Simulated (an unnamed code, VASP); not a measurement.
# Cross-check of Sn4Pt between VASP and the unnamed code, part 2 of 2

Wanted: the spread between two codes on one cell, functional and k mesh. The two relaxations start from unlike cells of this crystal (the structure described is the unnamed code's start), so only their ends are compared.

VASP 6.6.1 and the unnamed code.

So far: The structure; VASP: relaxation of cell and atoms, PBEsol with D3(BJ).

### 3. The unnamed code: relaxation of cell and atoms, PBEsol with D3(BJ)

Level of this step: the unnamed code beside VASP: Kohn-Sham DFT, plane waves, PBEsol with D3(BJ) (unnamed code).

The unnamed code runs on its default PAW (the set named soft_2) files.

Its own start cell and the same functional, mesh and smearing now go to the unnamed code, which takes its cutoff from its data sets.

The input, input.yaml:

```yaml
crystal:
  lattice:
    - [3.213, -5.6905, 0.0]
    - [3.213, 5.6905, 0.0]
    - [0.0, 0.0, 6.397]
  atoms:
    - { symbol: Sn, position: [0.202, 0.452, 0.173] }
    - { symbol: Sn, position: [0.548, 0.798, 0.827] }
    - { symbol: Sn, position: [0.702, 0.952, 0.327] }
    - { symbol: Sn, position: [0.048, 0.298, 0.673] }
    - { symbol: Sn, position: [0.298, 0.048, 0.327] }
    - { symbol: Sn, position: [0.952, 0.702, 0.673] }
    - { symbol: Sn, position: [0.798, 0.548, 0.173] }
    - { symbol: Sn, position: [0.452, 0.202, 0.827] }
    - { symbol: Pt, position: [0.0, 0.0, 0.0] }
    - { symbol: Pt, position: [0.5, 0.5, 0.5] }
kpoints:
  mp_grid: { grid: [6, 6, 6] }
hamiltonian:
  xc: pbesol
  dispersion: d3bj
scf:
  occupations: { method: gaussian, width: 0.1 }
output:
  forces: true
  stress: true
  eigenvalues: true
relax:
  adjacent_minimum: "off"
  f_tol: 0.005
  max_steps: 60
  cell: { stress_tol: 0.03 }
```

Started as:

```sh
$ dft run input.yaml --threads 8 --pin off --max-ram 16384MiB --backend cpu --events-out ev --progress --plain --runs-dir out
```

Numbers of over 12 decimals in the logs are rounded to 6 here.

The program printed:

```text
Engine: dft, aarch64-unknown-linux-gnu
Pseudopotentials: kind: paw
Pseudopotential: Sn, paw, valence charge 14, recommended cutoff 420 eV (normal), Sn.paw
Pseudopotential: Pt, paw, valence charge 18, recommended cutoff 420 eV (normal), Pt.paw
Functional definition: PBEsol
  exchange = pbesol_x
  correlation = pbesol_c
Crystal: 10 atoms, lattice volume = 233.920 Å³
Basis set: ecut = 420 eV, 4565 PW (Γ), exchange–correlation on 90×90×90 points (8 copies of the dense FFT grid, shifted against one another)
Bands: 89, of which v1, the nominal top of the filled ones, is band 74 counted from 1 (73 counted from 0)
Symmetry: 8 space group operations
Space group: Ccce (ITA 68), of the structure as read, at distance tolerance 6.2e-5 Å
k-points: 52 of 216
Non-local potential: Sn, projectors of the file, l = 0: 2, l = 1: 2, l = 2: 2, l = 3: 2
Non-local potential: Pt, projectors of the file, l = 0: 3, l = 1: 2, l = 2: 2, l = 3: 1
PAW form: soft (Blöchl's): semilocal exchange-correlation on the pseudo side does not see the compensation charge
PAW frozen core: Sn, regenerated for the run's functional, and the local potential with it (the file was generated under x = pbe(κ = 0.804, μ = 0.219515), c = pbe(β = 0.066725))
PAW frozen core: Pt, regenerated for the run's functional, and the local potential with it (the file was generated under x = pbe(κ = 0.804, μ = 0.219515), c = pbe(β = 0.066725))
PAW one-centre angular grid: Sn, 590 points (default); XC on 64 Gauss nodes
PAW one-centre angular grid: Pt, 590 points (default); XC on 64 Gauss nodes
Initial density: superposition of atomic densities (neutral atoms: chi_scale 0, normalization atom), corrected by the library's trained network
Initial wavefunctions: pseudopotential atomic-orbital guess
Functional: x = pbesol(κ = 0.804, μ = 0.123457), c = pbesol(β = 0.046)
SCF iter   1: F=—  HF=-72373.512461 eV  |F-HF|=—  |Δ(HF+E_count)|=         —  Δρ=4.28e-3  dr2=3.61e-2  ethr=1.77e-3  ⟨swp⟩=6.3  Hψ=18090  notcnv=0  defer=41
preconditioner: auto → Kerker (q_TF=auto, 2.528 Å⁻¹)  [metal: Δε(μ)=0.002 eV  Ē_g=17.841 eV  σ=0.100 eV  W_gap=0.01  n_scr=70 (ndim 8)  ℏωp=27.9 eV  f_vac=0.000  D(μ)=3.44/eV (n_scr^D=20)]
SCF iter   2: F=—  HF=-72373.503138 eV  |F-HF|=—  |Δ(HF+E_count)|=   9.32e-3  Δρ=1.97e-3  dr2=8.73e-3  ethr=2.44e-5  ⟨swp⟩=3.0  Hψ=9819  notcnv=0  defer=73
SCF iter   3: F=—  HF=-72373.501528 eV  |F-HF|=—  |Δ(HF+E_count)|=   1.61e-3  Δρ=6.77e-4  dr2=1.52e-3  ethr=5.90e-6  ⟨swp⟩=2.8  Hψ=7749  notcnv=0  defer=73
SCF iter   4: F=—  HF=-72373.501251 eV  |F-HF|=—  |Δ(HF+E_count)|=   2.77e-4  Δρ=1.82e-4  dr2=1.92e-4  ethr=1.03e-6  ⟨swp⟩=2.0  Hψ=5365  notcnv=0  defer=73
SCF iter   5: F=—  HF=-72373.501223 eV  |F-HF|=—  |Δ(HF+E_count)|=   2.77e-5  Δρ=6.92e-5  dr2=1.04e-5  ethr=1.30e-7  ⟨swp⟩=2.0  Hψ=5442  notcnv=0  defer=73
SCF iter   6: F=—  HF=-72373.501103 eV  |F-HF|=—  |Δ(HF+E_count)|=   1.20e-4  Δρ=1.55e-5  dr2=8.28e-7  ethr=7.04e-9  ⟨swp⟩=2.4  Hψ=6915  notcnv=0  defer=73
SCF iter   7: F=-72373.501103 eV  HF=-72373.501103 eV  |F-HF|=2.43e-8  |Δ(HF+E_count)|=   3.07e-8  Δρ=3.77e-6  dr2=4.44e-8  ethr=6.76e-11  ⟨swp⟩=10.5  Hψ=21525  notcnv=0
SCF 1 converged in 7 iterations: F = -72373.501103 eV  dr2 = 4.44e-8
  greatest PAW one-centre occupation: 1.000 electrons in one spin orbital (limit 2), on the Pt atom at site 9 (counted from 0), in its partial waves of l = 0
relax step   1: F+E_penalty+E_count = -72373.50110280 eV  Δ(F+E_penalty+E_count) = +0.000e0 eV  max|allowed force component| = 2.546e-1 eV/Å  Δτ_max = 0.0000 Å  P = -1.820 GPa  Ω = 233.920 Å³  (7 SCF iters, dr2 threshold 1.00e-7 eV, accepted)
Crystal: 10 atoms, lattice volume = 212.741 Å³
Basis set: ecut = 420 eV, 4185 PW (Γ), exchange–correlation on 90×90×90 points (8 copies of the dense FFT grid, shifted against one another)
Initial density: handed on by an earlier stage of this run
Initial wavefunctions: those handed on with the density
iter 1 solved again at ethr=5.01e-4 eV; its pass at ethr=3.10e-3 eV (dr2=7.42e-1 eV) is discarded
SCF iter   1: F=—  HF=-72373.260598 eV  |F-HF|=—  |Δ(HF+E_count)|=         —  Δρ=1.51e-2  dr2=7.54e-1  ethr=5.01e-4  ⟨swp⟩=2.1  Hψ=25323  notcnv=0
preconditioner: auto → Kerker (q_TF=auto, 2.568 Å⁻¹)  [metal: Δε(μ)=0.008 eV  Ē_g=18.266 eV  σ=0.100 eV  W_gap=0.05  n_scr=70 (ndim 8)  ℏωp=29.2 eV  f_vac=0.000  D(μ)=2.89/eV (n_scr^D=20)]
SCF iter   2: F=—  HF=-72373.171642 eV  |F-HF|=—  |Δ(HF+E_count)|=   8.90e-2  Δρ=8.07e-3  dr2=2.49e-1  ethr=5.01e-4  ⟨swp⟩=1.2  Hψ=4675  notcnv=0
SCF iter   3: F=—  HF=-72373.132984 eV  |F-HF|=—  |Δ(HF+E_count)|=   3.87e-2  Δρ=1.32e-3  dr2=9.59e-3  ethr=1.68e-4  ⟨swp⟩=2.0  Hψ=5153  notcnv=0
SCF iter   4: F=—  HF=-72373.131326 eV  |F-HF|=—  |Δ(HF+E_count)|=   1.66e-3  Δρ=3.71e-4  dr2=6.05e-4  ethr=6.48e-6  ⟨swp⟩=2.2  Hψ=6427  notcnv=0
[...]
Initial wavefunctions: pseudopotential atomic-orbital guess (no wavefunctions were taken with the density)
iter 1 solved again at ethr=2.91e-8 eV; its pass at ethr=3.10e-3 eV (dr2=4.30e-5 eV) is discarded
SCF iter   1: F=—  HF=-72373.698776 eV  |F-HF|=—  |Δ(HF+E_count)|=         —  Δρ=5.89e-5  dr2=1.26e-6  ethr=2.91e-8  ⟨swp⟩=4.0  Hψ=32140  notcnv=0
preconditioner: auto → Kerker (q_TF=auto, 2.545 Å⁻¹)  [metal: Δε(μ)=0.037 eV  Ē_g=18.034 eV  σ=0.100 eV  W_gap=0.20  n_scr=70 (ndim 8)  ℏωp=28.4 eV  f_vac=0.000  D(μ)=3.23/eV (n_scr^D=20)]
SCF iter   2: F=—  HF=-72373.698668 eV  |F-HF|=—  |Δ(HF+E_count)|=   1.08e-4  Δρ=3.01e-5  dr2=3.16e-7  ethr=8.50e-10  ⟨swp⟩=2.0  Hψ=7639  notcnv=0
SCF iter   3: F=—  HF=-72373.698669 eV  |F-HF|=—  |Δ(HF+E_count)|=   2.69e-7  Δρ=5.62e-6  dr2=2.09e-8  ethr=2.14e-10  ⟨swp⟩=2.1  Hψ=8380  notcnv=0
SCF iter   4: F=—  HF=-72373.698669 eV  |F-HF|=—  |Δ(HF+E_count)|=   7.86e-9  Δρ=7.28e-7  dr2=1.67e-9  ethr=1.41e-11  ⟨swp⟩=2.0  Hψ=8479  notcnv=0
SCF iter   5: F=—  HF=-72373.698669 eV  |F-HF|=—  |Δ(HF+E_count)|=  3.20e-10  Δρ=3.06e-7  dr2=3.04e-10  ethr=1.13e-12  ⟨swp⟩=2.0  Hψ=8371  notcnv=0
SCF iter   6: F=—  HF=-72373.698669 eV  |F-HF|=—  |Δ(HF+E_count)|=  4.37e-11  Δρ=9.66e-8  dr2=5.33e-11  ethr=1.00e-12  ⟨swp⟩=1.0  Hψ=4628  notcnv=0
SCF iter   7: F=-72373.698669 eV  HF=-72373.698669 eV  |F-HF|=0.00e0  |Δ(HF+E_count)|=    0.00e0  Δρ=2.53e-8  dr2=3.36e-12  ethr=1.00e-12  ⟨swp⟩=5.0  Hψ=14057  notcnv=0
SCF 7 converged in 7 iterations: F = -72373.698669 eV  dr2 = 3.36e-12
relax step   7: F+E_penalty+E_count = -72373.69866862 eV  Δ(F+E_penalty+E_count) = +3.265e-3 eV  max|allowed force component| = 1.823e-3 eV/Å  Δτ_max = 0.0000 Å  P = -0.015 GPa  Ω = 224.891 Å³  stress off target by 2.48e-2 GPa  SCF on the basis re-selected at this cell (its energy is not comparable with the rows above)  (7 SCF iters)
basis re-selected at this cell: Δ(F+E_penalty+E_count) = +3.265e-3 eV, ΔP = +0.001 GPa vs the last step (what re-selecting the basis moved, of the pressure what is left beyond the Pulay correction that the steps carried, after the strain that the cell walked since its last selection, with what the two solves' SCF thresholds leave and, on support functions, any second-order correction that the steps lacked; it is no m [...]
SCF converged after 7 iterations
Free energy (F): -72373.698669 eV
Harris-Foulkes:  -72373.698669 eV  (|F-HF|=0.00e0)
Internal energy: -72373.682526 eV  (E = F + TS)
E sigma→0 (E₀):  -72373.690597 eV
Entropy (-TS):   -0.016142 eV (-1.614 meV/atom)
Fermi energy:    13.894990 eV
--- Per-component energies (eV) ---
  E_band       = -946.407834
  E_kinetic    = 2787.512808
  E_local      = -10732.704748  (includes V_loc(G=0)·N_el)
  E_nonlocal   = 161.770706
  E_hartree    = 5828.414685
  E_xc         = -3562.135139
  E_vxc        = -1390.510312  (∫ρ·V_xc dr)
  E_paw        = -51159.368818  (= ΣΔE_a)
  E_vpaw       = -3429.306184  (= ΣTr[D̂ρ^β])
  E_aug_tail   = 0.000373  (compensation charges beyond the density's cutoff)
  E_ewald      = -15695.253879
  E_disp       = -4.771195  (pairwise vdW)
  E_core_change = 2.852680  (= ΣΔE_core)
  E_smearing   = -0.016142  (= −TS)
  E_closure    = 0.000000  (closes the sum)
  Σ components = -72373.698669   (vs F -72373.698669, Δ=0.00e0)
--- Forces (eV/Å), atoms counted from 1 ---
  atom   1  Sn    -0.00058779     0.00181202    -0.00182323
  atom   2  Sn     0.00058779     0.00181202     0.00182323
  atom   3  Sn    -0.00058779     0.00181202     0.00182323
  atom   4  Sn     0.00058779     0.00181202    -0.00182323
  atom   5  Sn     0.00058779    -0.00181202     0.00182323
  atom   6  Sn    -0.00058779    -0.00181202    -0.00182323
  atom   7  Sn     0.00058779    -0.00181202    -0.00182323
  atom   8  Sn    -0.00058779    -0.00181202     0.00182323
  atom   9  Pt    -0.00000000    -0.00000000    -0.00000000
  atom  10  Pt     0.00000000     0.00000000     0.00000000
  max |Σ_I F_I| component: 1.39e-17 eV/Å
--- Stress (GPa, compression-positive) ---
       -0.024834       0.000000       0.000000
        0.000000      -0.015619      -0.000000
        0.000000      -0.000000      -0.005125
  P = ⅓ Tr σ = -0.0152 GPa (-0.152 kbar)
--- Band table (eV; the first three rows and the last of 52) ---
  k-point 0: bands = [... 70 lower, 11.5788, 11.6426, 12.9630, 13.3726, 13.5034, 13.7513, 14.0647, 14.2266, ... 11 higher]
  k-point 1: bands = [... 70 lower, 11.3721, 11.3998, 12.4115, 13.7312, 13.9722, 14.3384, 14.7144, 14.9660, ... 11 higher]
  k-point 2: bands = [... 70 lower, 11.3181, 11.3565, 11.6121, 13.9807, 15.2080, 15.2810, 15.8341, 16.2315, ... 11 higher]
  k-point 51: bands = [... 70 lower, 12.9580, 12.9580, 13.5991, 13.5991, 14.3233, 14.3233, 14.7503, 14.7503, ... 11 higher]
--- Relaxed structure (6 steps of the walk, 5 accepted, 1 SCFs on fresh bases) ---
  F+E_penalty+E_count = -72373.69866862 eV   max|allowed force component| = 1.823e-3 eV/Å   (the final SCF, on the basis selected at the relaxed cell)
  cell:  # Å, volume = 224.8914 Å³
    - [3.178008, -5.606825, 8.911272154450113e-18]
    - [3.178008, 5.606825, -8.911272154450113e-18]
    - [0, -1.0017644841756854e-17, 6.310602]
  atoms:
    - { symbol: Sn, position: [0.207942, 0.463274, 0.165869] }
    - { symbol: Sn, position: [0.536726, 0.792058, 0.834131] }
    - { symbol: Sn, position: [0.707942, 0.963274, 0.334131] }
    - { symbol: Sn, position: [0.036726, 0.292058, 0.665869] }
    - { symbol: Sn, position: [0.292058, 0.036726, 0.334131] }
    - { symbol: Sn, position: [0.963274, 0.707942, 0.665869] }
    - { symbol: Sn, position: [0.792058, 0.536726, 0.165869] }
    - { symbol: Sn, position: [0.463274, 0.207942, 0.834131] }
    - { symbol: Pt, position: [0, 0, 0] }
    - { symbol: Pt, position: [0.500000, 0.500000, 0.500000] }
```

Wall time 69 s (8 threads of Arm Neoverse V1, shared host); peak memory 1.7 GiB.

### 4. Comparison

Known differences besides the potentials themselves: the data sets hold 148 valence electrons in the unnamed code (on its default PAW (the set named soft_2) files) and 132 in VASP; the cutoff is 420 eV in the unnamed code and 500 eV in VASP; the unnamed code makes its cores anew for this functional, VASP keeps those of its PBE data sets; the unnamed code adds a Pulay correction to the stress that steers its cell, VASP none. Total energies have different zeros and are not compared.

The two programs side by side:

```
                                         quantity  unnamed   VASP  difference
                                      volume (Å³)  224.89  224.74     +0.07 %
edge a after relaxation, in the typed setting (Å)   6.445   6.444     +0.02 %
edge c after relaxation, in the typed setting (Å)   6.311   6.310     +0.01 %
```

### 5. Results

```yaml
difference_in_volume_relaxation_of_cell_and_atoms_pbesol_with_d3_bj: 0.068 %
```

**Reading.** The difference in volume is 0.068 % (relaxation of cell and atoms, PBEsol with D3(BJ)), within the 1.2 % picked in this series as the mark of a large difference, as far as the stopping tolerances let one tell. The data sets hold unlike numbers of valence electrons (148 in the unnamed code and 132 in VASP), so part of the differences may come from the potentials. 1 further pair of this series is not shown here. Such differences can come from data sets, numerical settings and the points named under the comparisons, not from the functional's error against experiment.

[Lines on the potential files, build, host, timing and source positions are cut from VASP's logs without a mark.]

[Logs are printed without paths, hosts, clocks, repeated set-up lines and the standing remarks that a program may print on its own settings, such as how far it seeks lower states.]

[Hosts, paths, dates, database ids (printed as entryN), source tags and the programs' standing remarks are cut or masked in the printed files.]

[VASP runs that did not converge can be left out without a line of their own.]
